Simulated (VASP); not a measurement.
# How k-mesh and PAW data sets change a VASP run on CaF2 (Fluorite), part 2 of 3

Aim: find what the k-mesh and PAW data sets change for CaF2 (Fluorite), and what they cost. The series runs use r2SCAN. The start is a cell from a database of measured crystal structures.

VASP 6.6.1, plane waves and PAW; the level of theory is named at each step.

So far. Step 6 (K-mesh: 6 6 6): Against the run before the energy moves by -0.03 meV an atom while the pressure stays within 0.01 GPa, after 14 cycles in 50 s.

**7. K-mesh: 8 8 8**

Level of this step: r2SCAN; plane waves and PAW (Ca_sv, F) (VASP).

Input file INCAR:

```
SYSTEM = CaF2
PREC = Accurate
ENCUT = 520
EDIFF = 1E-06
NELM = 100
ISMEAR = -1
SIGMA = 0.05
LREAL = .FALSE.
ALGO = Normal
METAGGA = R2SCAN
LASPH = .TRUE.
NBANDS = 18
LORBIT = 11
LWAVE = .FALSE.
LCHARG = .FALSE.
KPAR = 4
ISIF = 2
```

Input file POSCAR:

```
CaF2
1.0
    0.0000000000      2.7310000000      2.7310000000
    2.7310000000      0.0000000000      2.7310000000
    2.7310000000      2.7310000000      0.0000000000
Ca F
1 2
Direct
    0.0000000000      0.0000000000      0.0000000000
    0.2500000000      0.2500000000      0.2500000000
    0.7500000000      0.7500000000      0.7500000000
```

Input file KPOINTS:

```
Automatic mesh
0
Gamma
8 8 8
0 0 0
```

The projector-augmented-wave data sets are Ca_sv and F (PBE family, release 64).

The run is started by

```
$ mpirun -np 4 vasp_std
```

The program printed:

```text
[... set-up lines as in an earlier step ...]
 entering main loop
       N       E                     dE             d eps       ncg     rms          rms(c)
DAV:   1     0.212175815368E+03    0.21218E+03   -0.13999E+04  1044   0.138E+03
DAV:   2    -0.216515113304E+02   -0.23383E+03   -0.22771E+03  1246   0.372E+02
DAV:   3    -0.333458225700E+02   -0.11694E+02   -0.11637E+02  1196   0.889E+01
DAV:   4    -0.337597725016E+02   -0.41395E+00   -0.41353E+00  1714   0.132E+01
[...]
DAV:  12    -0.259496230862E+02    0.41718E-04   -0.20386E-04  1226   0.116E-01    0.460E-03
DAV:  13    -0.259496230029E+02    0.83286E-07   -0.11481E-05  1296   0.277E-02    0.461E-03
DAV:  14    -0.259496223270E+02    0.67591E-06   -0.13989E-06   656   0.910E-03
   1 F= -.25949622E+02 E0= -.25949622E+02  d E =-.305832E-11
```

It took 72 s on 4 MPI ranks of AMD EPYC 7R43, shared host; peak memory 0.59 GiB.

Parts of OUTCAR (step 7):

```text
  Total       -0.1376837     -0.1376837     -0.1376837     -0.0000000      0.0000000      0.0000000
  in kB       -5.4149956     -5.4149956     -5.4149956     -0.0000000      0.0000000      0.0000000
  external PRESSURE =      -5.4149956 kB  Pullay stress =       0.0000000 kB

 POSITION                                       TOTAL-FORCE (eV/Angst)
 -----------------------------------------------------------------------------------
      0.00000      0.00000      0.00000        -0.000000      0.000000      0.000000
      1.36550      1.36550      1.36550        -0.000000      0.000000     -0.000000
      4.09650      4.09650      4.09650         0.000000     -0.000000      0.000000
 -----------------------------------------------------------------------------------
    total drift:                                0.000000     -0.000000      0.000000

  FREE ENERGIE OF THE ION-ELECTRON SYSTEM (eV)
  ---------------------------------------------------
  free  energy   TOTEN  =       -25.9496223270 eV

  energy  without entropy=      -25.9496223270  energy(sigma->0) =      -25.94962233

[... 1 part as in an earlier step ...]

[... 2 further parts left out ...]
[key lines of the parts left out:]
E-fermi :  -0.3352
```

Against the run before the energy moves by -0.06 meV an atom and the pressure by +0.01 GPa, after 14 cycles in 72 s.

**8. K-mesh: 10 10 10**

INCAR is that of step 7.

POSCAR is that of step 7.

Input file KPOINTS:

```
Automatic mesh
0
Gamma
10 10 10
0 0 0
```

The run is started by

```
$ mpirun -np 4 vasp_std
```

The program printed:

```text
[... set-up lines as in an earlier step ...]
 entering main loop
       N       E                     dE             d eps       ncg     rms          rms(c)
DAV:   1     0.210968039558E+03    0.21097E+03   -0.14103E+04  1692   0.139E+03
DAV:   2    -0.220899566665E+02   -0.23306E+03   -0.22789E+03  2030   0.375E+02
DAV:   3    -0.333358444585E+02   -0.11246E+02   -0.11202E+02  1974   0.879E+01
DAV:   4    -0.337608647108E+02   -0.42502E+00   -0.42437E+00  2870   0.129E+01
[...]
DAV:  12    -0.259495191873E+02    0.41647E-04   -0.20355E-04  2008   0.116E-01    0.464E-03
DAV:  13    -0.259495190324E+02    0.15499E-06   -0.11785E-05  2098   0.279E-02    0.463E-03
DAV:  14    -0.259495183588E+02    0.67354E-06   -0.14214E-06  1048   0.921E-03
   1 F= -.25949518E+02 E0= -.25949518E+02  d E =-.319960E-11
```

Run time: 97 s. Hardware: 4 MPI ranks; peak memory 0.59 GiB; 6.4 min of CPU time.

From OUTCAR (step 8):

```text
  Total       -0.1380714     -0.1380714     -0.1380714      0.0000000     -0.0000000      0.0000000
  in kB       -5.4302405     -5.4302405     -5.4302405      0.0000000     -0.0000000      0.0000000
  external PRESSURE =      -5.4302405 kB  Pullay stress =       0.0000000 kB

 POSITION                                       TOTAL-FORCE (eV/Angst)
 -----------------------------------------------------------------------------------
      0.00000      0.00000      0.00000        -0.000000      0.000000     -0.000000
      1.36550      1.36550      1.36550         0.000000      0.000000      0.000000
      4.09650      4.09650      4.09650        -0.000000     -0.000000     -0.000000
 -----------------------------------------------------------------------------------
    total drift:                                0.000000     -0.000000      0.000000

  FREE ENERGIE OF THE ION-ELECTRON SYSTEM (eV)
  ---------------------------------------------------
  free  energy   TOTEN  =       -25.9495183588 eV

  energy  without entropy=      -25.9495183588  energy(sigma->0) =      -25.94951836

[... 1 part as in an earlier step ...]

[... 2 further parts left out ...]
[key lines of the parts left out:]
E-fermi :  -0.3382
```

Against the run before the energy moves by +0.03 meV an atom while the pressure stays within 0.01 GPa, after 14 cycles in 97 s.

**9. K-mesh: 13 13 13**

INCAR is that of step 8.

POSCAR is that of step 8.

Input file KPOINTS:

```
Automatic mesh
0
Gamma
13 13 13
0 0 0
```

The run is started by

```
$ mpirun -np 4 vasp_std
```

The program printed:

```text
[... set-up lines as in an earlier step ...]
 entering main loop
       N       E                     dE             d eps       ncg     rms          rms(c)
DAV:   1     0.211772192033E+03    0.21177E+03   -0.13934E+04  3024   0.138E+03
DAV:   2    -0.225699639557E+02   -0.23434E+03   -0.22780E+03  3730   0.373E+02
DAV:   3    -0.333480829892E+02   -0.10778E+02   -0.10745E+02  3350   0.859E+01
DAV:   4    -0.337614308011E+02   -0.41335E+00   -0.41279E+00  5214   0.129E+01
[...]
DAV:  12    -0.259495522960E+02    0.40899E-04   -0.20309E-04  3640   0.116E-01    0.456E-03
DAV:  13    -0.259495522330E+02    0.62974E-07   -0.11222E-05  3670   0.276E-02    0.462E-03
DAV:  14    -0.259495515393E+02    0.69366E-06   -0.14217E-06  1984   0.922E-03
   1 F= -.25949552E+02 E0= -.25949552E+02  d E =-.572551E-11
```

The job ended after 2.9 min (4 MPI ranks; peak memory 0.71 GiB).

Parts of OUTCAR (step 9):

```text
  Total       -0.1381029     -0.1381029     -0.1381029     -0.0000000      0.0000000     -0.0000000
  in kB       -5.4314829     -5.4314829     -5.4314829     -0.0000000      0.0000000     -0.0000000
  external PRESSURE =      -5.4314829 kB  Pullay stress =       0.0000000 kB

 POSITION                                       TOTAL-FORCE (eV/Angst)
 -----------------------------------------------------------------------------------
      0.00000      0.00000      0.00000         0.000000      0.000000      0.000000
      1.36550      1.36550      1.36550         0.000000      0.000000     -0.000000
      4.09650      4.09650      4.09650        -0.000000     -0.000000      0.000000
 -----------------------------------------------------------------------------------
    total drift:                                0.000000     -0.000000      0.000000

  FREE ENERGIE OF THE ION-ELECTRON SYSTEM (eV)
  ---------------------------------------------------
  free  energy   TOTEN  =       -25.9495515393 eV

  energy  without entropy=      -25.9495515393  energy(sigma->0) =      -25.94955154

[... 1 part as in an earlier step ...]

[... 2 further parts left out ...]
[key lines of the parts left out:]
E-fermi :  -0.3685
```

Against the run before the energy moves by -0.01 meV an atom while the pressure stays within 0.01 GPa, after 14 cycles in 2.9 min.

**10. The k-mesh series as a table**

This step: convergence of r2SCAN results with the mesh; plane waves and PAW (VASP 6.6.1).

Derived from the runs above.

Differences are taken from the run with 13 13 13. Results of the series, by row:

| setting | status | energy less the reference (meV/atom) | pressure (GPa) | gap (eV) | SCF cycles | wall time (s) |
| --- | --- | --- | --- | --- | --- | --- |
| 2 2 2 | converged | 11.05 | -0.1436 | 7.931 | 14 | 22 |
| 3 3 3 | converged | 0.2535 | -0.6109 | 8.097 | 13 | 19.6 |
| 4 4 4 | converged | 0.07483 | -0.5549 | 7.946 | 14 | 35 |
| 5 5 5 | converged | 0.07208 | -0.5486 | 8.007 | 14 | 36 |
| 6 6 6 | converged | 0.03839 | -0.5486 | 7.946 | 14 | 50 |
| 8 8 8 | converged | -0.0236 | -0.5415 | 7.946 | 14 | 72 |
| 10 10 10 | converged | 0.01106 | -0.543 | 7.946 | 14 | 97 |
| 13 13 13 | converged | 0 | -0.5431 | 7.954 | 14 | 171.1 |

**11. PAW data sets: minimal 64: Ca pv F**

This step: r2SCAN; plane waves and PAW (Ca_pv, F) (VASP 6.6.1).

Data sets differ in which electrons are valence and how hard the partial waves are.

INCAR: that of step 9 with these lines changed.

```diff
@@ -11,3 +11,3 @@
 LASPH = .TRUE.
-NBANDS = 18
+NBANDS = 17
 LORBIT = 11
```

POSCAR is that of step 9.

Input file KPOINTS:

```
Automatic mesh
0
Gamma
8 8 8
0 0 0
```

The projector-augmented-wave data sets are Ca_pv and F (PBE family, release 64).

The run is started by

```
$ mpirun -np 4 vasp_std
```

The program printed:

```text
[... set-up lines as in an earlier step ...]
 entering main loop
       N       E                     dE             d eps       ncg     rms          rms(c)
DAV:   1     0.247986323972E+03    0.24799E+03   -0.96944E+03   995   0.199E+03
DAV:   2    -0.325465469469E+01   -0.25124E+03   -0.23766E+03  1363   0.407E+02
DAV:   3    -0.316936704966E+02   -0.28439E+02   -0.27617E+02  1227   0.147E+02
DAV:   4    -0.323640720498E+02   -0.67040E+00   -0.66946E+00  1353   0.228E+01
DAV:   5    -0.323779521787E+02   -0.13880E-01   -0.13878E-01  1331   0.317E+00    0.649E+00
DAV:   6    -0.258852209185E+02    0.64927E+01   -0.26089E+00  1480   0.236E+01    0.230E+00
DAV:   7    -0.259304319550E+02   -0.45211E-01   -0.79167E-01  1608   0.800E+00    0.176E+00
DAV:   8    -0.260197109786E+02   -0.89279E-01   -0.66650E-01  1493   0.108E+01    0.178E+00
DAV:   9    -0.259529958384E+02    0.66715E-01   -0.34698E-01  1612   0.640E+00    0.102E-01
DAV:  10    -0.259528836605E+02    0.11218E-03   -0.52116E-03  1117   0.680E-01    0.616E-02
DAV:  11    -0.259530606482E+02   -0.17699E-03   -0.27687E-04  1389   0.193E-01    0.201E-02
DAV:  12    -0.259530475615E+02    0.13087E-04   -0.50716E-05  1536   0.751E-02    0.940E-03
DAV:  13    -0.259530316606E+02    0.15901E-04   -0.64411E-06  1357   0.265E-02    0.416E-03
DAV:  14    -0.259530323076E+02   -0.64691E-06   -0.35204E-07   713   0.748E-03
   1 F= -.25953032E+02 E0= -.25953032E+02  d E =-.180911E-10
```

Run time: 72 s. Hardware: 4 MPI ranks; peak memory 0.58 GiB; 4.7 min of CPU time.

From OUTCAR (step 11):

```text
   k-points           NKPTS =     29   k-points in BZ     NKDIM =     29   number of bands    NBANDS=     17

   NELECT =      22.0000    total number of electrons

 E-fermi :  -0.2038

 k-point     1 :       0.0000    0.0000    0.0000
  band No.  band energies     occupation
    ...
      7      -3.4111      2.00000
      8      -3.4111      2.00000
      9      -1.5745      2.00000
     10      -1.5745      2.00000
     11      -1.5745      2.00000
     12       6.5727      0.00000
     13       8.7122      0.00000
     14       8.7122      0.00000
     15      10.8465      0.00000
     16      10.8466      0.00000
    ...

  Total       -0.2356456     -0.2356456     -0.2356456     -0.0000000      0.0000000     -0.0000000
  in kB       -9.2677612     -9.2677612     -9.2677612     -0.0000000      0.0000000     -0.0000000
  external PRESSURE =      -9.2677612 kB  Pullay stress =       0.0000000 kB

 POSITION                                       TOTAL-FORCE (eV/Angst)
 -----------------------------------------------------------------------------------
      0.00000      0.00000      0.00000         0.000000     -0.000000     -0.000000
      1.36550      1.36550      1.36550        -0.000000     -0.000000      0.000000
      4.09650      4.09650      4.09650         0.000000      0.000000     -0.000000
 -----------------------------------------------------------------------------------
    total drift:                                0.000000     -0.000000      0.000000

  FREE ENERGIE OF THE ION-ELECTRON SYSTEM (eV)
  ---------------------------------------------------
  free  energy   TOTEN  =       -25.9530323076 eV

  energy  without entropy=      -25.9530323075  energy(sigma->0) =      -25.95303231

[... 6 parts as in an earlier step ...]

[... 10 further parts left out ...]
```

Numbers from this step:

```
electrons                      : 22
bands                          : 17
irreducible k-points           : 29
Fermi energy                   : -0.2038 eV
pressure                       : -0.9268 GPa
valence top at k               : 0.5, 0.5, 0
gap on the k-mesh              : 7.889 eV
least direct gap on the k-mesh : 8.147 eV
```

The series starts at -8.6510 eV an atom and -0.93 GPa, after 14 cycles in 72 s.

**12. PAW data sets: recommended 64: Ca sv F**

This step: r2SCAN; plane waves and PAW (Ca_sv, F) (VASP 6.6.1).

INCAR: that of step 11 with these lines changed.

```diff
@@ -11,3 +11,3 @@
 LASPH = .TRUE.
-NBANDS = 17
+NBANDS = 18
 LORBIT = 11
```

POSCAR is that of step 11.

KPOINTS is that of step 11.

The projector-augmented-wave data sets are Ca_sv and F (PBE family, release 64).

The run is started by

```
$ mpirun -np 4 vasp_std
```

The program printed:

```text
[... set-up lines as in an earlier step ...]
 entering main loop
       N       E                     dE             d eps       ncg     rms          rms(c)
[... 14 cycles as in an earlier step ...]
   1 F= -.25949622E+02 E0= -.25949622E+02  d E =-.305832E-11
```

Run time: 73 s. Hardware: 4 MPI ranks; peak memory 0.54 GiB; 4.7 min of CPU time.

From OUTCAR (step 12):

```text
[... 6 parts as in an earlier step ...]

[... 1 further part left out ...]
[key lines of the parts left out:]
E-fermi :  -0.3352
```

With 24 valence electrons the pressure is -0.54 GPa, +0.39 GPa from the first of the series, after 14 cycles in 73 s.

**13. PAW data sets: recommended 54: Ca sv F**

INCAR is that of step 12.

POSCAR is that of step 12.

KPOINTS is that of step 12.

PAW data sets: Ca_sv and F (PBE family, release 54).

The run is started by

```
$ mpirun -np 4 vasp_std
```

The program printed:

```text
[... set-up lines as in an earlier step ...]
 entering main loop
       N       E                     dE             d eps       ncg     rms          rms(c)
[... 14 cycles as in an earlier step ...]
   1 F= -.25949622E+02 E0= -.25949622E+02  d E =-.305832E-11
```

Run time: 69 s. Hardware: 4 MPI ranks; peak memory 0.57 GiB.

From OUTCAR (step 13):

```text
[... 6 parts as in an earlier step ...]

[... 1 further part left out ...]
[key lines of the parts left out:]
E-fermi :  -0.3352
```

With 24 valence electrons the pressure is -0.54 GPa, +0.39 GPa from the first of the series, after 14 cycles in 69 s.

**14. PAW data sets: GW 64: Ca sv GW F GW**

This step: r2SCAN; plane waves and PAW (Ca_sv_GW, F_GW) (VASP 6.6.1).

INCAR: that of step 13 with these lines changed.

```diff
@@ -2,3 +2,3 @@
 PREC = Accurate
-ENCUT = 520
+ENCUT = 640
 EDIFF = 1E-06
```

POSCAR is that of step 13.

KPOINTS is that of step 13.

Potentials, in the order of the species: Ca_sv_GW and F_GW (PBE family, release 64).

The run is started by

```
$ mpirun -np 4 vasp_std
```

The program printed:

```text
[... set-up lines as in an earlier step ...]
 entering main loop
       N       E                     dE             d eps       ncg     rms          rms(c)
DAV:   1     0.346570413111E+03    0.34657E+03   -0.14103E+04  1044   0.161E+03
DAV:   2    -0.137223629389E+02   -0.36029E+03   -0.34623E+03  1586   0.540E+02
DAV:   3    -0.434473463959E+02   -0.29725E+02   -0.27589E+02  1538   0.175E+02
DAV:   4    -0.441906134302E+02   -0.74327E+00   -0.74206E+00  1686   0.274E+01
[...]
DAV:  15    -0.309395752206E+02    0.34458E-03   -0.17401E-03  1722   0.372E-01    0.123E-02
DAV:  16    -0.309395736571E+02    0.15635E-05   -0.32083E-05  1148   0.573E-02    0.149E-02
DAV:  17    -0.309395728648E+02    0.79225E-06   -0.13800E-06  1210   0.164E-02
   1 F= -.30939573E+02 E0= -.30939573E+02  d E =-.383173E-11
```

It took 90 s on 4 MPI ranks; peak memory 0.66 GiB.

From OUTCAR (step 14):

```text
  Total       -0.3307359     -0.3307359     -0.3307359     -0.0000000     -0.0000000      0.0000000
  in kB      -13.0075895    -13.0075895    -13.0075895     -0.0000000     -0.0000000      0.0000000
  external PRESSURE =     -13.0075895 kB  Pullay stress =       0.0000000 kB

 POSITION                                       TOTAL-FORCE (eV/Angst)
 -----------------------------------------------------------------------------------
      0.00000      0.00000      0.00000        -0.000000      0.000000      0.000000
      1.36550      1.36550      1.36550        -0.000000     -0.000000      0.000000
      4.09650      4.09650      4.09650         0.000000      0.000000     -0.000000
 -----------------------------------------------------------------------------------
    total drift:                                0.000000     -0.000000      0.000000

  FREE ENERGIE OF THE ION-ELECTRON SYSTEM (eV)
  ---------------------------------------------------
  free  energy   TOTEN  =       -30.9395728648 eV

  energy  without entropy=      -30.9395728648  energy(sigma->0) =      -30.93957286

[... 1 part as in an earlier step ...]

[... 2 further parts left out ...]
[key lines of the parts left out:]
E-fermi :   1.6086
```

With 24 valence electrons the pressure is -1.30 GPa, -0.37 GPa from the first of the series, after 17 cycles in 90 s.

(Part 2 of 3 ends here.)

[Lines on the potential files, build, host, timing and source positions are cut from VASP's logs without a mark.]

[Logs are printed without paths, hosts, clocks, repeated set-up lines and the standing remarks that a program may print on its own settings, such as how far it seeks lower states.]

[Hosts, paths, dates, database ids (printed as entryN), source tags and the programs' standing remarks are cut or masked in the printed files.]

[A measured line is paired with the nearest computed mode of its activity, which favours agreement.]

[In band tables of VASP the shares of atoms and orbitals are scaled to a sum of 1 inside the atoms' spheres.]
